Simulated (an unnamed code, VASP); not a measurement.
**B2O3 (glassy B2O3): VASP beside the unnamed code**

Wanted: the spread between two codes on one cell, functional and k mesh. Of the first pair: The structure shown is the start of the unnamed-code relaxation below; VASP solves that cell, so the two are compared at the walk's first step.

Main program and level: unnamed code; plane waves, with VASP 6.6.1 beside it; r2SCAN.

## Step 1: Starting point

The cell holds 90 atoms: 36 B and 54 O. Its edges and angles: a = 9.768 Å, b = 10.661 Å, c = 10.328 Å, α = 80.8°, β = 92.3°, γ = 83.0°. As first built, before any earlier steps moved the atoms or strained the cell (in the runner's words): 90 atoms (36 B, 54 O) placed at random at 1.93 g/cm^3, melted at 3000 K for 20 ps at fixed volume with the Buckingham and Coulomb pair potential of Guillot and Sator (Geochim. Cosmochim. Acta 71, 1249 (2007)) with the boron terms of Wang et al. (J. Non-Cryst. Solids 498, 294 (2018)). Quenched from 3000 K to 300 K at 50 K/ps and fixed volume, held 10 ps at zero pressure, then minimised at fixed cell.

## Step 2: unnamed code: relaxation, r2SCAN

The unnamed code runs on its default PAW (the set named soft_2) files.

The two programs are compared at the cell with which this relaxation starts, whose forces are those of its first step.

input.yaml

```yaml
crystal:
  lattice:
    - [9.74497, 0.63631, -0.23261]
    - [0.63631, 10.60774, 0.85054]
    - [-0.23261, 0.85054, 10.28998]
  atoms:
    - { symbol: B, position: [0.23119, 0.84213, 0.64838] }
    - { symbol: B, position: [0.31297, 0.24618, 0.42672] }
    - { symbol: B, position: [0.75261, 0.93177, 0.04528] }
    - { symbol: B, position: [0.06837, 0.37544, 0.8331] }
    - { symbol: B, position: [0.91501, 0.70721, 0.43723] }
    - { symbol: B, position: [0.01689, 0.17859, 0.72782] }
    - { symbol: B, position: [0.67108, 0.69982, 0.32742] }
    - { symbol: B, position: [0.99501, 0.54818, 0.19332] }
    - { symbol: B, position: [0.58847, 0.92085, 0.23113] }
    - { symbol: B, position: [0.32471, 0.04531, 0.89917] }
    - { symbol: B, position: [0.51409, 0.11106, 0.34721] }
    - { symbol: B, position: [0.2108, 0.99936, 0.11123] }
    - { symbol: B, position: [0.35349, 0.52879, 0.17669] }
    - { symbol: B, position: [0.15013, 0.77466, 0.43578] }
    - { symbol: B, position: [0.41985, 0.44778, 0.76576] }
    - { symbol: B, position: [0.49189, 0.82311, 0.61108] }
    - { symbol: B, position: [0.69339, 0.10968, 0.85641] }
    - { symbol: B, position: [0.68362, 0.22603, 0.46832] }
    - { symbol: B, position: [0.66884, 0.68496, 0.91987] }
    - { symbol: B, position: [0.15862, 0.82102, 0.87259] }
    - { symbol: B, position: [0.57088, 0.26034, 0.6695] }
    - { symbol: B, position: [0.45498, 0.6068, 0.56201] }
    - { symbol: B, position: [0.02916, 0.52225, 0.61195] }
    - { symbol: B, position: [0.52092, 0.5301, 0.35409] }
    - { symbol: B, position: [0.2633, 0.4302, 0.97453] }
    - { symbol: B, position: [0.25955, 0.1695, 0.66272] }
    - { symbol: B, position: [0.12695, 0.44068, 0.41325] }
    - { symbol: B, position: [0.91071, 0.13847, 0.42911] }
    - { symbol: B, position: [0.90586, 0.00453, 0.64501] }
    - { symbol: B, position: [0.9734, 0.77162, 0.0424] }
    - { symbol: B, position: [0.41116, 0.80476, 0.91976] }
    - { symbol: B, position: [0.81379, 0.47779, 0.06041] }
    - { symbol: B, position: [0.72813, 0.84025, 0.71777] }
    - { symbol: B, position: [0.81054, 0.24599, 0.00399] }
    - { symbol: B, position: [0.99445, 0.12345, 0.19035] }
    - { symbol: B, position: [0.27853, 0.76774, 0.22921] }
    - { symbol: O, position: [0.95045, 0.1618, 0.30392] }
    - { symbol: O, position: [0.66488, 0.97696, 0.13486] }
    - { symbol: O, position: [0.24017, 0.07633, 0.99705] }
    - { symbol: O, position: [0.14529, 0.37461, 0.94817] }
    - { symbol: O, position: [0.82229, 0.23562, 0.47288] }
    - { symbol: O, position: [0.78834, 0.37624, 0.00236] }
    - { symbol: O, position: [0.14723, 0.88397, 0.74365] }
    - { symbol: O, position: [0.78843, 0.74243, 0.37094] }
    - { symbol: O, position: [0.94781, 0.02566, 0.51568] }
    - { symbol: O, position: [0.59654, 0.29769, 0.53915] }
    - { symbol: O, position: [0.53024, 0.71997, 0.93119] }
    - { symbol: O, position: [0.92297, 0.09141, 0.7312] }
    - { symbol: O, position: [0.34057, 0.19883, 0.5594] }
    - { symbol: O, position: [0.28653, 0.75439, 0.91818] }
    - { symbol: O, position: [0.73787, 0.59513, 0.0192] }
    - { symbol: O, position: [0.60336, 0.87898, 0.64643] }
    - { symbol: O, position: [0.41198, 0.56553, 0.68506] }
    - { symbol: O, position: [0.12252, 0.45121, 0.54487] }
    - { symbol: O, position: [0.8407, 0.89996, 0.68348] }
    - { symbol: O, position: [0.47297, 0.47338, 0.25188] }
    - { symbol: O, position: [0.28482, 0.463, 0.09627] }
    - { symbol: O, position: [0.03702, 0.48965, 0.74674] }
    - { symbol: O, position: [0.51081, 0.72059, 0.54398] }
    - { symbol: O, position: [0.21049, 0.34306, 0.37326] }
    - { symbol: O, position: [0.27731, 0.87602, 0.13643] }
    - { symbol: O, position: [0.44057, 0.539, 0.46036] }
    - { symbol: O, position: [0.74521, 0.73605, 0.81975] }
    - { symbol: O, position: [0.171, 0.77084, 0.56933] }
    - { symbol: O, position: [0.51006, 0.99586, 0.30417] }
    - { symbol: O, position: [0.6299, 0.13905, 0.73132] }
    - { symbol: O, position: [0.11739, 0.04339, 0.19475] }
    - { symbol: O, position: [0.25908, 0.77973, 0.35844] }
    - { symbol: O, position: [0.3015, 0.65164, 0.19004] }
    - { symbol: O, position: [0.39221, 0.19164, 0.33928] }
    - { symbol: O, position: [0.41673, 0.93432, 0.91114] }
    - { symbol: O, position: [0.72738, 0.98312, 0.91414] }
    - { symbol: O, position: [0.0531, 0.5327, 0.3199] }
    - { symbol: O, position: [0.49188, 0.33816, 0.73854] }
    - { symbol: O, position: [0.85631, 0.83311, 0.0879] }
    - { symbol: O, position: [0.02121, 0.64913, 0.10099] }
    - { symbol: O, position: [0.00931, 0.2673, 0.8115] }
    - { symbol: O, position: [0.11939, 0.17399, 0.63886] }
    - { symbol: O, position: [0.63889, 0.14103, 0.39232] }
    - { symbol: O, position: [0.32158, 0.13394, 0.78658] }
    - { symbol: O, position: [0.57493, 0.79037, 0.25048] }
    - { symbol: O, position: [0.64868, 0.57352, 0.3515] }
    - { symbol: O, position: [0.93102, 0.61937, 0.55236] }
    - { symbol: O, position: [0.91262, 0.15801, 0.0752] }
    - { symbol: O, position: [0.01937, 0.77143, 0.38437] }
    - { symbol: O, position: [0.04398, 0.83421, 0.94424] }
    - { symbol: O, position: [0.35902, 0.44655, 0.88271] }
    - { symbol: O, position: [0.71805, 0.20908, 0.91895] }
    - { symbol: O, position: [0.36245, 0.87632, 0.64153] }
    - { symbol: O, position: [0.91216, 0.46078, 0.16385] }
kpoints:
  mp_grid: { grid: [1, 1, 1] }
hamiltonian:
  xc: r2scan
scf:
  occupations: { method: gaussian, width: 0.025 }
output:
  forces: true
  eigenvalues: true
  stress: true
relax:
  f_tol: 0.05
  max_steps: 70
```

Launch:

```console
$ dft run input.yaml --threads 4 --pin off --max-ram 8192MiB --backend cpu --events-out ev --progress --plain --runs-dir out
```

Numbers of over 12 decimals in the logs are rounded to 6 here.

The log of the run:

```text
Warning: output.stress: scf.convergence.dr2_threshold = 1e-7 eV (the SCF's general default) is looser than the 9e-9 eV advised for a printed stress (1e-10 eV for each atom of the cell: 90). What an SCF threshold leaves in a stress goes as its square root, and in the free energy as the threshold itself, and one threshold admits the most on a small cell: [figures from the program's tests cut] Every solve of this run an [...]
Engine: dft, x86_64-unknown-linux-gnu
Pseudopotentials: kind: paw
Pseudopotential: B, paw, valence charge 3, recommended cutoff 500 eV (meta_gga), B.paw
Pseudopotential: O, paw, valence charge 6, recommended cutoff 500 eV (meta_gga), O.paw
Functional definition: r2SCAN
  parameter k0 = 0.174
  parameter k1 = 0.065
  parameter a1 = 4.9479
  exchange = r2scan_x(k0 = k0, k1 = k1, a1 = a1)
  correlation = r2scan_c
Crystal: 90 atoms, lattice volume = 1051.655 Å³
Basis set: ecut = 500 eV, 26717 PW (Γ), exchange–correlation on 288×320×320 points (64 copies of the dense FFT grid, shifted against one another)
Bands: 306, of which v1, the nominal top of the filled ones, is band 216 counted from 1 (215 counted from 0)
Symmetry: 1 space group operations
Space group: P1 (ITA 1), of the structure as read, at distance tolerance 1.0e-4 Å
k-points: 1
Non-local potential: B, projectors of the file, l = 0: 2, l = 1: 2, l = 2: 1
Non-local potential: O, projectors of the file, l = 0: 2, l = 1: 2, l = 2: 1
PAW form: soft (Blöchl's): semilocal exchange-correlation on the pseudo side does not see the compensation charge
PAW frozen core: B, regenerated for the run's functional (the file was generated under x = pbe(κ = 0.804, μ = 0.219515), c = pbe(β = 0.066725))
PAW frozen core: O, regenerated for the run's functional (the file was generated under x = pbe(κ = 0.804, μ = 0.219515), c = pbe(β = 0.066725))
PAW one-centre angular grid: B, 302 points (default); XC on 160 Gauss nodes
PAW one-centre angular grid: O, 302 points (default); XC on 160 Gauss nodes
Initial density: superposition of atomic densities (neutral atoms: chi_scale 0, normalization atom), corrected by the library's trained network
Initial wavefunctions: pseudopotential atomic-orbital guess
Functional: x = r2scan, c = r2scan; τ floored in thin density (d = 2e-4 eV/Å³)
SCF iter   1: F=—  HF=-36418.295636 eV  |F-HF|=—  |Δ(HF+E_count)|=         —  Δρ=8.69e-3  dr2=7.02e-1  dr2_τ=1.08e1  ethr=1.77e-3  ⟨swp⟩=6.0  Hψ=1336  notcnv=0  defer=59
preconditioner: auto → Resta (q_TF=auto, 2.352 Å⁻¹)  ε∞=2.7  [insulator: Δε(μ)=6.673 eV  Ē_g=18.268 eV  σ=0.025 eV  W_gap=1.00  n_scr=224 (ndim 8)  ℏωp=23.8 eV  f_vac=0.201  D(μ)=0.00/eV (n_scr^D=0)  ε∞_Penn≈2.7]
SCF iter   2: F=—  HF=-36421.269125 eV  |F-HF|=—  |Δ(HF+E_count)|=    2.97e0  Δρ=5.18e-3  dr2=1.72e-1  dr2_τ=1.56e-2  ethr=1.62e-4  ⟨swp⟩=3.0  Hψ=582  notcnv=0  defer=83
SCF iter   3: F=—  HF=-36421.257634 eV  |F-HF|=—  |Δ(HF+E_count)|=   1.15e-2  Δρ=9.36e-4  dr2=7.40e-3  dr2_τ=2.42e-3  ethr=3.99e-5  ⟨swp⟩=3.0  Hψ=375  notcnv=0  defer=83
SCF iter   4: F=—  HF=-36421.258911 eV  |F-HF|=—  |Δ(HF+E_count)|=   1.28e-3  Δρ=2.87e-4  dr2=5.23e-4  dr2_τ=8.69e-5  ethr=1.71e-6  ⟨swp⟩=2.0  Hψ=523  notcnv=0  defer=83
SCF iter   5: F=—  HF=-36421.259095 eV  |F-HF|=—  |Δ(HF+E_count)|=   1.83e-4  Δρ=1.31e-4  dr2=1.45e-4  dr2_τ=1.90e-5  ethr=1.21e-7  ⟨swp⟩=2.0  Hψ=439  notcnv=0  defer=83
SCF iter   6: F=-36421.259145 eV  HF=-36421.259142 eV  |F-HF|=3.04e-6  |Δ(HF+E_count)|=   4.70e-5  Δρ=3.65e-5  dr2=1.50e-5  dr2_τ=1.17e-6  ethr=1.45e-8  ⟨swp⟩=15.0  Hψ=2077  notcnv=0
SCF 1 converged in 6 iterations: F = -36421.259145 eV  dr2 = 1.50e-5
  greatest PAW one-centre occupation: 0.872 electrons in one spin orbital (limit 2), on the O atom at site 89 (counted from 0), in its partial waves of l = 0
relax step   1: F+E_penalty+E_count = -36421.25914475 eV  Δ(F+E_penalty+E_count) = +0.000e0 eV  max|allowed force component| = 4.546e-1 eV/Å  Δτ_max = 0.0000 Å  (6 SCF iters, dr2 threshold 6.25e-5 eV, accepted)
Initial density: handed on by an earlier stage of this run
[...]
--- Relaxed structure (7 steps of the walk, 7 accepted, 0 SCFs on fresh bases) ---
  F+E_penalty+E_count = -36421.66302057 eV   max|allowed force component| = 1.240e-2 eV/Å
  atoms:
    - { symbol: B, position: [0.230744, 0.833828, 0.649120] }
    - { symbol: B, position: [0.313020, 0.243363, 0.428262] }
    - { symbol: B, position: [0.759141, 0.934166, 0.050793] }
    - { symbol: B, position: [0.072287, 0.373986, 0.829779] }
    - { symbol: B, position: [0.917302, 0.700121, 0.435210] }
    - { symbol: B, position: [0.018593, 0.177476, 0.729045] }
    - { symbol: B, position: [0.672249, 0.699402, 0.324802] }
    - { symbol: B, position: [0.994668, 0.548509, 0.191708] }
    - { symbol: B, position: [0.594347, 0.922670, 0.234346] }
    - { symbol: B, position: [0.323301, 0.044851, 0.898684] }
    - { symbol: B, position: [0.515204, 0.109785, 0.351084] }
    - { symbol: B, position: [0.207160, 1.002568, 0.108589] }
    - { symbol: B, position: [0.348810, 0.535571, 0.170831] }
    - { symbol: B, position: [0.149980, 0.771493, 0.433753] }
    - { symbol: B, position: [0.421134, 0.445701, 0.764463] }
    - { symbol: B, position: [0.489926, 0.817235, 0.612410] }
    - { symbol: B, position: [0.697078, 0.112057, 0.863280] }
    - { symbol: B, position: [0.682951, 0.223411, 0.473778] }
    - { symbol: B, position: [0.667039, 0.690071, 0.920891] }
    - { symbol: B, position: [0.159797, 0.817634, 0.872737] }
    - { symbol: B, position: [0.572698, 0.257305, 0.676285] }
    - { symbol: B, position: [0.455671, 0.603733, 0.559000] }
    - { symbol: B, position: [0.031391, 0.516795, 0.607323] }
    - { symbol: B, position: [0.516611, 0.534298, 0.347902] }
[...]
- { symbol: B, position: [0.901118, 0.00761505, 0.647310] }
    - { symbol: B, position: [0.975910, 0.772080, 0.043328] }
    - { symbol: B, position: [0.411267, 0.807241, 0.920878] }
    - { symbol: B, position: [0.811906, 0.483232, 0.058303] }
    - { symbol: B, position: [0.722207, 0.844279, 0.718218] }
    - { symbol: B, position: [0.811093, 0.252830, 0.00617223] }
    - { symbol: B, position: [0.994194, 0.127635, 0.192617] }
    - { symbol: B, position: [0.273334, 0.771220, 0.226001] }
    - { symbol: O, position: [0.953490, 0.157920, 0.309413] }
    - { symbol: O, position: [0.674214, 0.977057, 0.142100] }
    - { symbol: O, position: [0.238135, 0.076468, 0.994401] }
    - { symbol: O, position: [0.148161, 0.377181, 0.943198] }
    - { symbol: O, position: [0.820113, 0.234382, 0.472891] }
    - { symbol: O, position: [0.786559, 0.382602, 0.000492379] }
    - { symbol: O, position: [0.144991, 0.872886, 0.742668] }
    - { symbol: O, position: [0.792425, 0.734234, 0.368558] }
    - { symbol: O, position: [0.942983, 0.026264, 0.519222] }
    - { symbol: O, position: [0.598629, 0.292734, 0.547084] }
    - { symbol: O, position: [0.529715, 0.723216, 0.933942] }
    - { symbol: O, position: [0.924032, 0.092302, 0.732804] }
    - { symbol: O, position: [0.337733, 0.197488, 0.560183] }
    - { symbol: O, position: [0.288293, 0.756984, 0.919155] }
    - { symbol: O, position: [0.737811, 0.599997, 0.017157] }
    - { symbol: O, position: [0.599615, 0.875403, 0.644592] }
    - { symbol: O, position: [0.415048, 0.559877, 0.680749] }
    - { symbol: O, position: [0.122737, 0.446974, 0.539676] }
    - { symbol: O, position: [0.830917, 0.908002, 0.685714] }
    - { symbol: O, position: [0.466596, 0.480385, 0.246001] }
    - { symbol: O, position: [0.282237, 0.471148, 0.088899] }
    - { symbol: O, position: [0.041225, 0.484909, 0.740922] }
    - { symbol: O, position: [0.509028, 0.717638, 0.543240] }
    - { symbol: O, position: [0.212560, 0.339233, 0.372004] }
[...]
- { symbol: O, position: [0.933326, 0.612733, 0.549006] }
    - { symbol: O, position: [0.911727, 0.168668, 0.080421] }
    - { symbol: O, position: [0.020700, 0.764682, 0.384320] }
    - { symbol: O, position: [0.046703, 0.830579, 0.944566] }
    - { symbol: O, position: [0.359475, 0.450170, 0.879276] }
    - { symbol: O, position: [0.722627, 0.212469, 0.921720] }
    - { symbol: O, position: [0.362012, 0.865704, 0.647576] }
    - { symbol: O, position: [0.908947, 0.465137, 0.161402] }
```

It took 81 s on 4 threads of Intel Xeon 6975P-C (Granite Rapids), shared host; peak memory 2.7 GiB.

Reading the cycles: dr2 is the Hartree energy of the density residual (eV), the measure of convergence; HF is the Harris–Foulkes estimate of the energy, which meets the free energy F at convergence.

(Part 1 of 2 ends here.)

[Lines on the potential files, build, host, timing and source positions are cut from VASP's logs without a mark.]

[Logs are printed without paths, hosts, clocks, repeated set-up lines and the standing remarks that a program may print on its own settings, such as how far it seeks lower states.]

[Hosts, paths, dates, database ids (printed as entryN), source tags and the programs' standing remarks are cut or masked in the printed files.]

[VASP runs that did not converge can be left out without a line of their own.]
